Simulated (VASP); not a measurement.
# Ta2O5 (Pmmm) in VASP: single point with LDA+U

Aim: the single point of Ta2O5 with LDA+U.

Program: VASP 6.6.1. These are calculated values, not measurements. Logs are shortened: lines on timing, memory, paths and dates and some standing lists are left out, and cuts for length are marked.

## Step 1: The cell of the first run

Symmetry: Pmmm, No. 47, orthorhombic system. Conventional cell: a = 3.677 Å, b = 3.897 Å, c = 6.217 Å, α = 90.00°, β = 90.00°, γ = 90.00°. Ta (site symmetry mmm) has 6 O at 1.95 to 2.15 Å within 2.6 Å. Ta (site symmetry mmm) has 6 O at 1.84 to 2.00 Å within 2.4 Å. Within 2.7 Å of O (site symmetry mm2) lie 3 Ta at 2.00 to 2.15 Å and 1 O at 2.21 Å. O (site symmetry mmm) has 2 Ta at 1.95 Å within 2.6 Å. O (site symmetry mmm) has 2 Ta at 1.84 Å within 2.4 Å. Within 2.6 Å of O (site symmetry mmm) lie 2 Ta at 1.95 Å.

## Step 2: Single point, LDA+U

Contents of INCAR:

```
SYSTEM = Ta2O5
  ALGO = Normal
  EDIFF = 1E-7
  ENCUT = 520
  ISIF = 2
  ISMEAR = 0
  LASPH = .TRUE.
  LCHARG = .FALSE.
  LDAU = .TRUE.
  LDAUJ = 0 0
  LDAUL = 2 -1
  LDAUPRINT = 1
  LDAUTYPE = 2
  LDAUU = 3 0
  LMAXMIX = 4
  LREAL = .FALSE.
  LUSENCCL = .FALSE.
  LWAVE = .FALSE.
  NBANDS = 35
  NELM = 150
  PREC = Accurate
  SIGMA = 0.01
```

Contents of KPOINTS:

```
k-points
0
G
  4 4 2
  0 0 0
```

Contents of POSCAR:

```
Ta2O5
1.0
    3.6770000000      0.0000000000      0.0000000000
    0.0000000000      3.8970000000      0.0000000000
    0.0000000000      0.0000000000      6.2170000000
Ta O
2 5
Direct
    0.5000000000      0.0000000000      0.5000000000
    0.0000000000      0.0000000000      0.0000000000
    0.0000000000      0.0000000000      0.3219126261
    0.0000000000      0.0000000000      0.6780873739
    0.5000000000      0.5000000000      0.5000000000
    0.5000000000      0.0000000000      0.0000000000
    0.0000000000      0.5000000000      0.0000000000
```

Potentials or basis: VASP PAW LDA potentials, release 64 (Ta_pv, O).

Launch:

```sh
cat potpaw_LDA.64/Ta_pv/POTCAR potpaw_LDA.64/O/POTCAR > POTCAR
mpirun -np 1 vasp_std > vasp.out
```

OUTCAR:

```text
SYSTEM = Ta2O5
   EDIFF = 1E-7
   ENCUT = 520
   ISIF = 2
   ISMEAR = 0
   LASPH = .TRUE.
   LREAL = .FALSE.
   NELM = 150
   PREC = Accurate

 ion  position               nearest neighbor table
   1  0.500  0.000  0.500-   5 1.95   5 1.95   3 2.15   4 2.15   3 2.15   4 2.15
   2  0.000  0.000  0.000-   6 1.84   6 1.84   7 1.95   7 1.95   3 2.00   4 2.00
   3  0.000  0.000  0.322-   2 2.00   1 2.15   1 2.15
   4  0.000  0.000  0.678-   2 2.00   1 2.15   1 2.15
   5  0.500  0.500  0.500-   1 1.95   1 1.95
   6  0.500  0.000  0.000-   2 1.84   2 1.84
   7  0.000  0.500  0.000-   2 1.95   2 1.95

  LATTYP: Found a simple orthorhombic cell.
 ALAT       =     3.6770000000
 B/A-ratio  =     1.0598313843
 C/A-ratio  =     1.6907805276

  Lattice vectors:

 A1 = (   3.6770000000,   0.0000000000,   0.0000000000)
 A2 = (   0.0000000000,   3.8970000000,   0.0000000000)
 A3 = (   0.0000000000,   0.0000000000,   6.2170000000)

Analysis of symmetry for initial positions (statically):
=====================================================================
 Subroutine PRICEL returns:
 Original cell was already a primitive cell.

 Routine SETGRP: Setting up the symmetry group for a
 simple orthorhombic supercell.

 Subroutine GETGRP returns: Found  8 space group operations
 (whereof  8 operations were pure point group operations)
 out of a pool of  8 trial point group operations.

The static configuration has the point symmetry D_2h.

Analysis of symmetry for dynamics (positions and initial velocities):
=====================================================================
 Subroutine PRICEL returns:
 Original cell was already a primitive cell.

 Routine SETGRP: Setting up the symmetry group for a
 simple orthorhombic supercell.

 Subroutine GETGRP returns: Found  8 space group operations
 (whereof  8 operations were pure point group operations)
 out of a pool of  8 trial point group operations.

The dynamic configuration has the point symmetry D_2h.

 Subroutine INISYM returns: Found  8 space group operations
 (whereof  8 operations are pure point group operations),
 and found     1 'primitive' translations

----------------------------------------------------------------------------------------

                                     Primitive cell

  volume of cell :      89.0851

  direct lattice vectors                    reciprocal lattice vectors
     3.677000000  0.000000000  0.000000000     0.271960838  0.000000000  0.000000000
     0.000000000  3.897000000  0.000000000     0.000000000  0.256607647  0.000000000
     0.000000000  0.000000000  6.217000000     0.000000000  0.000000000  0.160849284

  length of vectors
     3.677000000  3.897000000  6.217000000     0.271960838  0.256607647  0.160849284

  position of ions in fractional coordinates (direct lattice)
     0.500000000  0.000000000  0.500000000
     0.000000000  0.000000000  0.000000000
     0.000000000  0.000000000  0.321912626
     0.000000000  0.000000000  0.678087374
     0.500000000  0.500000000  0.500000000
     0.500000000  0.000000000  0.000000000
     0.000000000  0.500000000  0.000000000

  ion indices of the primitive-cell ions
   primitive index   ion index
                 1           1
                 2           2
                 3           3
[... 103 lines left out ...]
   LRPA    =     F    only Hartree local field effects (RPA)
 non-spin polarized calculation
 Gauss-broadening in eV      SIGMA  =   0.01
  energy-cutoff  :      520.00
  volume of cell :       89.09
 maximum number of plane-waves:      2432
 NGX is ok and might be reduce to    28
   NGX = 13   NGY = 15   NGZ = 23

atom =   1  type =  1  l = 2

 onsite density matrix

spin component  1

  0.1576  0.0000 -0.0000  0.0000  0.0000
  0.0000  0.1573  0.0000 -0.0000  0.0000
 -0.0000  0.0000  0.1019  0.0000  0.0711
  0.0000 -0.0000  0.0000  0.2342  0.0000
  0.0000  0.0000  0.0711  0.0000  0.2651

spin component  2

  0.1576  0.0000 -0.0000  0.0000  0.0000
  0.0000  0.1573  0.0000 -0.0000  0.0000
 -0.0000  0.0000  0.1019  0.0000  0.0711
  0.0000 -0.0000  0.0000  0.2342  0.0000
  0.0000  0.0000  0.0711  0.0000  0.2651

 occupancies and eigenvectors

  o =  0.0753  v =  0.0000 -0.0000  0.9364 -0.0000 -0.3509 -0.0000 -0.0000 -0.0000 -0.0000 -0.0000      0.0000  0.0000  0.0000  0.0000  0.0000  0.0000  0.0000  0.0000  0.0000  0.0000
  o =  0.0753  v =  0.0000  0.0000  0.0000  0.0000  0.0000  0.0000 -0.0000  0.9364  0.0000 -0.3509      0.0000  0.0000  0.0000  0.0000  0.0000  0.0000  0.0000  0.0000  0.0000 -0.0000
  o =  0.1573  v = -0.0000 -1.0000  0.0000 -0.0000  0.0000  0.0000  0.0000  0.0000  0.0000  0.0000      0.0000  0.0000  0.0000  0.0000  0.0000  0.0000  0.0000  0.0000  0.0000  0.0000
  o =  0.1573  v = -0.0000 -0.0000 -0.0000 -0.0000 -0.0000 -0.0000 -1.0000  0.0000 -0.0000  0.0000      0.0000  0.0000  0.0000  0.0000  0.0000  0.0000  0.0000  0.0000  0.0000  0.0000
  o =  0.1576  v =  0.0000  0.0000  0.0000  0.0000  0.0000  1.0000  0.0000  0.0000  0.0000  0.0000      0.0000  0.0000  0.0000  0.0000  0.0000  0.0000  0.0000  0.0000  0.0000  0.0000
  o =  0.1576  v =  1.0000  0.0000  0.0000  0.0000  0.0000  0.0000  0.0000  0.0000  0.0000  0.0000      0.0000  0.0000  0.0000  0.0000  0.0000  0.0000  0.0000  0.0000  0.0000  0.0000
  o =  0.2342  v =  0.0000  0.0000  0.0000 -1.0000  0.0000  0.0000  0.0000  0.0000  0.0000  0.0000      0.0000  0.0000  0.0000  0.0000  0.0000  0.0000  0.0000  0.0000  0.0000  0.0000
  o =  0.2342  v =  0.0000  0.0000  0.0000  0.0000  0.0000  0.0000  0.0000  0.0000 -1.0000  0.0000      0.0000  0.0000  0.0000  0.0000  0.0000  0.0000  0.0000  0.0000  0.0000  0.0000
  o =  0.2918  v =  0.0000  0.0000  0.3509  0.0000  0.9364  0.0000  0.0000  0.0000  0.0000  0.0000      0.0000  0.0000  0.0000  0.0000  0.0000  0.0000  0.0000  0.0000  0.0000  0.0000
  o =  0.2918  v =  0.0000  0.0000  0.0000  0.0000  0.0000  0.0000  0.0000  0.3509  0.0000  0.9364      0.0000  0.0000  0.0000  0.0000  0.0000  0.0000  0.0000  0.0000  0.0000  0.0000

atom =   2  type =  1  l = 2

 onsite density matrix

spin component  1

  0.1734  0.0000 -0.0000  0.0000 -0.0000
  0.0000  0.1449  0.0000 -0.0000  0.0000
 -0.0000  0.0000  0.2997  0.0000 -0.0197
  0.0000 -0.0000  0.0000  0.1269  0.0000
 -0.0000  0.0000 -0.0197  0.0000  0.3477

spin component  2

  0.1734  0.0000 -0.0000  0.0000 -0.0000
  0.0000  0.1449  0.0000 -0.0000  0.0000
 -0.0000  0.0000  0.2997  0.0000 -0.0197
  0.0000 -0.0000  0.0000  0.1269  0.0000
 -0.0000  0.0000 -0.0197  0.0000  0.3477

 occupancies and eigenvectors

  o =  0.1269  v =  0.0000  0.0000  0.0000 -1.0000  0.0000  0.0000  0.0000  0.0000  0.0000  0.0000      0.0000  0.0000  0.0000  0.0000  0.0000  0.0000  0.0000  0.0000  0.0000  0.0000
  o =  0.1269  v =  0.0000  0.0000  0.0000  0.0000  0.0000  0.0000  0.0000  0.0000 -1.0000  0.0000      0.0000  0.0000  0.0000  0.0000  0.0000  0.0000  0.0000  0.0000  0.0000  0.0000
  o =  0.1449  v =  0.0000 -1.0000 -0.0000  0.0000  0.0000  0.0000  0.0000  0.0000  0.0000  0.0000      0.0000  0.0000  0.0000  0.0000  0.0000  0.0000  0.0000  0.0000  0.0000  0.0000
  o =  0.1449  v =  0.0000  0.0000  0.0000  0.0000  0.0000  0.0000 -1.0000 -0.0000  0.0000 -0.0000      0.0000  0.0000  0.0000  0.0000  0.0000  0.0000  0.0000  0.0000  0.0000  0.0000
  o =  0.1734  v =  1.0000  0.0000  0.0000  0.0000  0.0000  0.0000  0.0000  0.0000  0.0000  0.0000      0.0000  0.0000  0.0000  0.0000  0.0000  0.0000  0.0000  0.0000  0.0000  0.0000
  o =  0.1734  v =  0.0000  0.0000  0.0000  0.0000  0.0000  1.0000  0.0000  0.0000  0.0000  0.0000      0.0000  0.0000  0.0000  0.0000  0.0000  0.0000  0.0000  0.0000  0.0000  0.0000
  o =  0.2927  v = -0.0000 -0.0000 -0.0000 -0.0000 -0.0000 -0.0000  0.0000 -0.9414 -0.0000 -0.3373      0.0000  0.0000  0.0000  0.0000  0.0000  0.0000 -0.0000 -0.0000  0.0000  0.0000
  o =  0.2927  v = -0.0000  0.0000 -0.9414  0.0000 -0.3373 -0.0000 -0.0000 -0.0000 -0.0000 -0.0000      0.0000 -0.0000 -0.0000  0.0000  0.0000  0.0000  0.0000  0.0000  0.0000  0.0000
  o =  0.3548  v =  0.0000  0.0000 -0.3373  0.0000  0.9414  0.0000  0.0000  0.0000  0.0000  0.0000      0.0000  0.0000  0.0000  0.0000  0.0000  0.0000  0.0000  0.0000  0.0000  0.0000
  o =  0.3548  v =  0.0000  0.0000  0.0000  0.0000  0.0000  0.0000 -0.0000 -0.3373  0.0000  0.9414      0.0000  0.0000  0.0000  0.0000  0.0000  0.0000  0.0000  0.0000  0.0000  0.0000

 number of electron      52.0000014 magnetization

 Free energy of the ion-electron system (eV)
  ---------------------------------------------------
  ext. energy  EPLUGINS =         0.00000000
  ---------------------------------------------------
  free energy    TOTEN  =       -67.06227850 eV

  energy without entropy =      -67.06227850  energy(sigma->0) =      -67.06227850

 E-fermi :   2.6098     XC(G=0): -11.1044

 val. band max:        2.5454282697   @ k =   0.5000   0.5000   0.5000
 cond. band min:       2.9892950573   @ k =   0.5000   0.0000   0.0000
 fundamental gap:      0.4438667876
 Fermi energy:         2.6097928208

 k-point     1 :       0.0000    0.0000    0.0000
  band No.  band energies     occupation
      1     -34.7216      2.00000
      2     -34.3788      2.00000
      3     -34.3058      2.00000
      4     -32.3523      2.00000
      5     -32.2583      2.00000
      6     -31.9255      2.00000
[... 673 lines left out ...]
     34      10.3097      0.00000
     35      11.2093      0.00000

------------------------ aborting loop because EDIFF is reached ----------------------------------------

  FORCE on cell =-STRESS in cart. coord.  units (eV):
  Direction    XX          YY          ZZ          XY          YZ          ZX
  --------------------------------------------------------------------------------------
  -------------------------------------------------------------------------------------
  Total        2.1829311     -3.2263235      5.8821019     -0.0000000      0.0000000      0.0000000
  in kB       39.2595849    -58.0247922    105.7884425     -0.0000000      0.0000000      0.0000000
  external PRESSURE =      29.0077451 kB  Pullay stress =       0.0000000 kB

 VOLUME and BASIS-vectors are now :
 -----------------------------------------------------------------------------
  energy-cutoff  :      520.00
  volume of cell :       89.09
      direct lattice vectors                 reciprocal lattice vectors
     3.677000000  0.000000000  0.000000000     0.271960838  0.000000000  0.000000000
     0.000000000  3.897000000  0.000000000     0.000000000  0.256607647  0.000000000
     0.000000000  0.000000000  6.217000000     0.000000000  0.000000000  0.160849284

 POSITION                                       TOTAL-FORCE (eV/Angst)
 -----------------------------------------------------------------------------------
      1.83850      0.00000      3.10850        -0.000000      0.000000      0.000000
      0.00000      0.00000      0.00000        -0.000000      0.000000      0.000000
      0.00000      0.00000      2.00133         0.000000      0.000000      0.066111
      0.00000      0.00000      4.21567        -0.000000     -0.000000     -0.066111
      1.83850      1.94850      3.10850        -0.000000      0.000000      0.000000
      1.83850      0.00000      0.00000        -0.000000      0.000000      0.000000
      0.00000      1.94850      0.00000        -0.000000      0.000000      0.000000
 -----------------------------------------------------------------------------------
    total drift:                                0.000000     -0.000000      0.000000

  FREE ENERGIE OF THE ION-ELECTRON SYSTEM (eV)
  ---------------------------------------------------
  free  energy   TOTEN  =       -67.0622784960 eV

  energy  without entropy=      -67.0622784960  energy(sigma->0) =      -67.06227850
```

It took 33 s on 1 × NVIDIA H100 80GB with 1 thread of Intel Xeon Platinum 8481C at 2.70GHz (Sapphire Rapids), shared host; peak memory 1.2 GiB.

Results:

| Quantity | Value |
| --- | --- |
| Free energy | -67.0623 eV |
| Pressure | 2.9 GPa |
| Largest force | 0.066 eV/Å |
| Band gap on the k mesh | 0.44 eV, indirect (least direct gap 0.68 eV) |

Forces in eV/Å, atoms in the order of the input:
```
Ta   0.000  0.000  0.000
Ta   0.000  0.000  0.000
O    0.000  0.000  0.066
O    0.000  0.000 -0.066
O    0.000  0.000  0.000
O    0.000  0.000  0.000
O    0.000  0.000  0.000
```

Eigenvalues of the final occupation matrices:
| site | spin | trace | eigenvalues |
| --- | --- | --- | --- |
| site 1 d | 1 | 0.92 | 0.08 0.16 0.16 0.23 0.29 |
| site 1 d | 2 | 0.92 | 0.08 0.16 0.16 0.23 0.29 |
| site 2 d | 1 | 1.09 | 0.13 0.14 0.17 0.29 0.35 |
| site 2 d | 2 | 1.09 | 0.13 0.14 0.17 0.29 0.35 |

Caveat: the k points lie up to 0.51 Å⁻¹ apart; spin-orbit coupling is left out, which moves the levels of the heavy elements. A k mesh can miss the band edges.
